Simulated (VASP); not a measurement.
# Si (I4_1/amd) in VASP: further runs, part 2 of 2

VASP 6.6.1. The steps go on from the part before.

## (5) Single point, PBE (strain -0.015 along x and y, -0.030 along z)

Contents of INCAR:

```
  PREC = Accurate
  ENCUT = 520
  EDIFF = 1E-7
  ISMEAR = 0
  SIGMA = 0.15
  LREAL = F
  LASPH = T
  NELM = 100
  ALGO = Normal
  ISIF = 2
  LWAVE = F
  LCHARG = F
  GGA = PE
  NBANDS = 11
```

Contents of KPOINTS:

```
Automatic mesh
0
Gamma
  20 20 20
```

Contents of POSCAR:

```
Si
1.0
   -2.3358017199      2.3358017199      1.2893874282
    2.3358017199     -2.3358017199      1.2893874282
    2.3358017199      2.3358017199     -1.2893874282
Si
2
Direct
    0.2500000000      0.7500000000      0.5000000000
    0.5000000000      0.5000000000      0.0000000000
```

Potentials or basis: VASP PAW PBE potentials, release 64 (Si).

Launch:

```bash
$ cat potpaw_PBE.64/Si/POTCAR > POTCAR
$ mpirun -np 1 vasp_std > vasp.out
```

OUTCAR:

```text
PREC = Accurate
   ENCUT = 520
   EDIFF = 1E-7
   ISMEAR = 0
   LREAL = F
   LASPH = T
   NELM = 100
   ISIF = 2
   GGA = PE

 ion  position               nearest neighbor table
   1  0.250  0.750  0.500-   2 2.42   2 2.42   2 2.42   2 2.42   2 3.03   2 3.03   2 3.03   2 3.03

   2  0.500  0.500  0.000-   1 2.42   1 2.42   1 2.42   1 2.42   1 3.03   1 3.03   1 3.03   1 3.03

  LATTYP: Found a body centered tetragonal cell.
 ALAT       =     4.6716034398
 C/A-ratio  =     0.5520106511

  Lattice vectors:

 A1 = (  -2.3358017199,   2.3358017199,   1.2893874282)
 A2 = (   2.3358017199,  -2.3358017199,   1.2893874282)
 A3 = (   2.3358017199,   2.3358017199,  -1.2893874282)

Analysis of symmetry for initial positions (statically):
=====================================================================
 Subroutine PRICEL returns:
 Original cell was already a primitive cell.

 Routine SETGRP: Setting up the symmetry group for a
 body centered tetragonal supercell.

 Subroutine GETGRP returns: Found 16 space group operations
 (whereof  8 operations were pure point group operations)
 out of a pool of 16 trial point group operations.

[... 168 lines left out ...]
 fundamental gap:      0.0021236281
 Fermi energy:        10.1984759894

 k-point     1 :       0.0000    0.0000    0.0000
  band No.  band energies     occupation
      1      -4.2614      2.00000
      2       7.5331      2.00000
      3       7.5331      2.00000
      4       8.4415      2.00000
      5      11.4300      0.00000
      6      18.0077      0.00000
      7      19.7672      0.00000
      8      19.7672      0.00000
      9      20.2637      0.00000
     10      20.5557      0.00000
     11      21.5061      0.00000
[... 309 lines left out ...]
 k-point    24 :      -0.3500    0.0500    0.0000
  band No.  band energies     occupation
      1      -1.5021      2.00000
      2       5.8812      2.00000
      3       7.3718      2.00000
      4       8.7128      2.00000
      5      11.9506      0.00000
      6      14.0564      0.00000
      7      14.8066      0.00000
      8      15.6241      0.00000
      9      17.4759      0.00000
     10      17.9992      0.00000
     11      22.5731      0.00000

 [... further k-points ...]
[... 5 lines left out ...]
  --------------------------------------------------------------------------------------
  -------------------------------------------------------------------------------------
  Total        2.0920929      2.0920929      1.8286186      0.0000000      0.0000000      0.0000000
  in kB      119.1176654    119.1176654    104.1162058      0.0000000      0.0000000      0.0000000
  external PRESSURE =     114.1171788 kB  Pullay stress =       0.0000000 kB

 VOLUME and BASIS-vectors are now :
 -----------------------------------------------------------------------------
  energy-cutoff  :      520.00
  volume of cell :       28.14
      direct lattice vectors                 reciprocal lattice vectors
    -2.335801720  2.335801720  1.289387428     0.000000000  0.214059265  0.387781042
     2.335801720 -2.335801720  1.289387428     0.214059265  0.000000000  0.387781042
     2.335801720  2.335801720 -1.289387428     0.214059265  0.214059265  0.000000000

 POSITION                                       TOTAL-FORCE (eV/Angst)
 -----------------------------------------------------------------------------------
      2.33580      0.00000      0.64469        -0.000000      0.000000      0.000000
      0.00000      0.00000      1.28939         0.000000     -0.000000     -0.000000
 -----------------------------------------------------------------------------------
    total drift:                                0.000000      0.000000      0.000000

  FREE ENERGIE OF THE ION-ELECTRON SYSTEM (eV)
  ---------------------------------------------------
  free  energy   TOTEN  =       -10.1872084940 eV

  energy  without entropy=      -10.1796576254  energy(sigma->0) =      -10.18343306
```

OSZICAR:

```text
N       E                     dE             d eps       ncg     rms          rms(c)
DAV:   1     0.520859066061E+01    0.52086E+01   -0.34332E+03 14110   0.612E+02
DAV:   2    -0.980795548121E+01   -0.15017E+02   -0.14448E+02 18259   0.839E+01
DAV:   3    -0.102043933412E+02   -0.39644E+00   -0.39427E+00 18279   0.112E+01
DAV:   4    -0.102058877832E+02   -0.14944E-02   -0.14943E-02 16929   0.857E-01
DAV:   5    -0.102058938654E+02   -0.60822E-05   -0.60823E-05 17784   0.499E-02    0.467E+00
DAV:   6    -0.101946701045E+02    0.11224E-01   -0.29456E-03 16476   0.297E-01    0.272E+00
DAV:   7    -0.101872260503E+02    0.74441E-02   -0.71145E-03 15902   0.494E-01    0.220E-01
DAV:   8    -0.101872195072E+02    0.65431E-05   -0.50693E-04 16827   0.131E-01    0.733E-02
DAV:   9    -0.101872089224E+02    0.10585E-04   -0.22642E-05 17378   0.269E-02    0.248E-02
DAV:  10    -0.101872084104E+02    0.51196E-06   -0.20562E-06 17617   0.884E-03    0.658E-03
DAV:  11    -0.101872084940E+02   -0.83572E-07   -0.61959E-08 10186   0.157E-03
   1 F= -.10187208E+02 E0= -.10183433E+02  d E =-.755087E-02
```

Wall time 68 s (1 thread of Intel Xeon 6975P-C (Granite Rapids), shared host); peak memory 0.27 GiB.

What came out:

| Item | Value |
| --- | --- |
| Free energy | -10.1872 eV |
| Pressure | 11.4 GPa |
| Band gap on the k mesh | zero (band 4 reaches 12.72 eV, above the bottom of band 5 at 5.69 eV) |

Levels at points of the mesh, in eV from the Fermi level:
| k point | band 2 | band 3 | band 4 | band 5 | band 6 | band 7 |
| --- | --- | --- | --- | --- | --- | --- |
| (0.00, 0.00, 0.00) | -2.67 | -2.67 | -1.76 | 1.23 | 7.81 | 9.57 |
| (0.50, 0.00, 0.00) | -7.20 | -2.26 | -1.86 | -1.36 | 0.86 | 4.86 |
| (0.50, 0.50, 0.00) | -11.19 | 0.28 | 0.28 | 2.70 | 2.70 | 8.94 |
| (0.50, 0.50, 0.50) | -8.56 | -7.30 | -7.30 | 6.06 | 6.06 | 14.05 |

Caveat: the cell differs from its parent crystal (strain -0.015 along x and y, -0.030 along z).

## (6) The runs side by side

| cell | gap on the mesh (eV) | pressure (GPa) |
| --- | --- | --- |
| a = 3.499 Å, angles 97.8, 97.8, 136.8°, 2 atoms | none | 16.8 |
| a = 3.507 Å, angles 98.0, 98.0, 136.2°, 2 atoms | none | 14.5 |
| a = 3.514 Å, angles 98.2, 98.2, 135.5°, 2 atoms | none | 12.4 |
| a = 3.546 Å, angles 97.6, 97.6, 137.4°, 2 atoms | none | 11.4 |

Alike in all rows: task single point; level PBE; potentials or basis VASP PAW PBE potentials, release 64 (Si); no spin polarisation; k mesh 20 × 20 × 20; cutoff (eV) 520; smearing gaussian 0.15 eV.

Absolute energies hang on the potentials; compare differences alone.
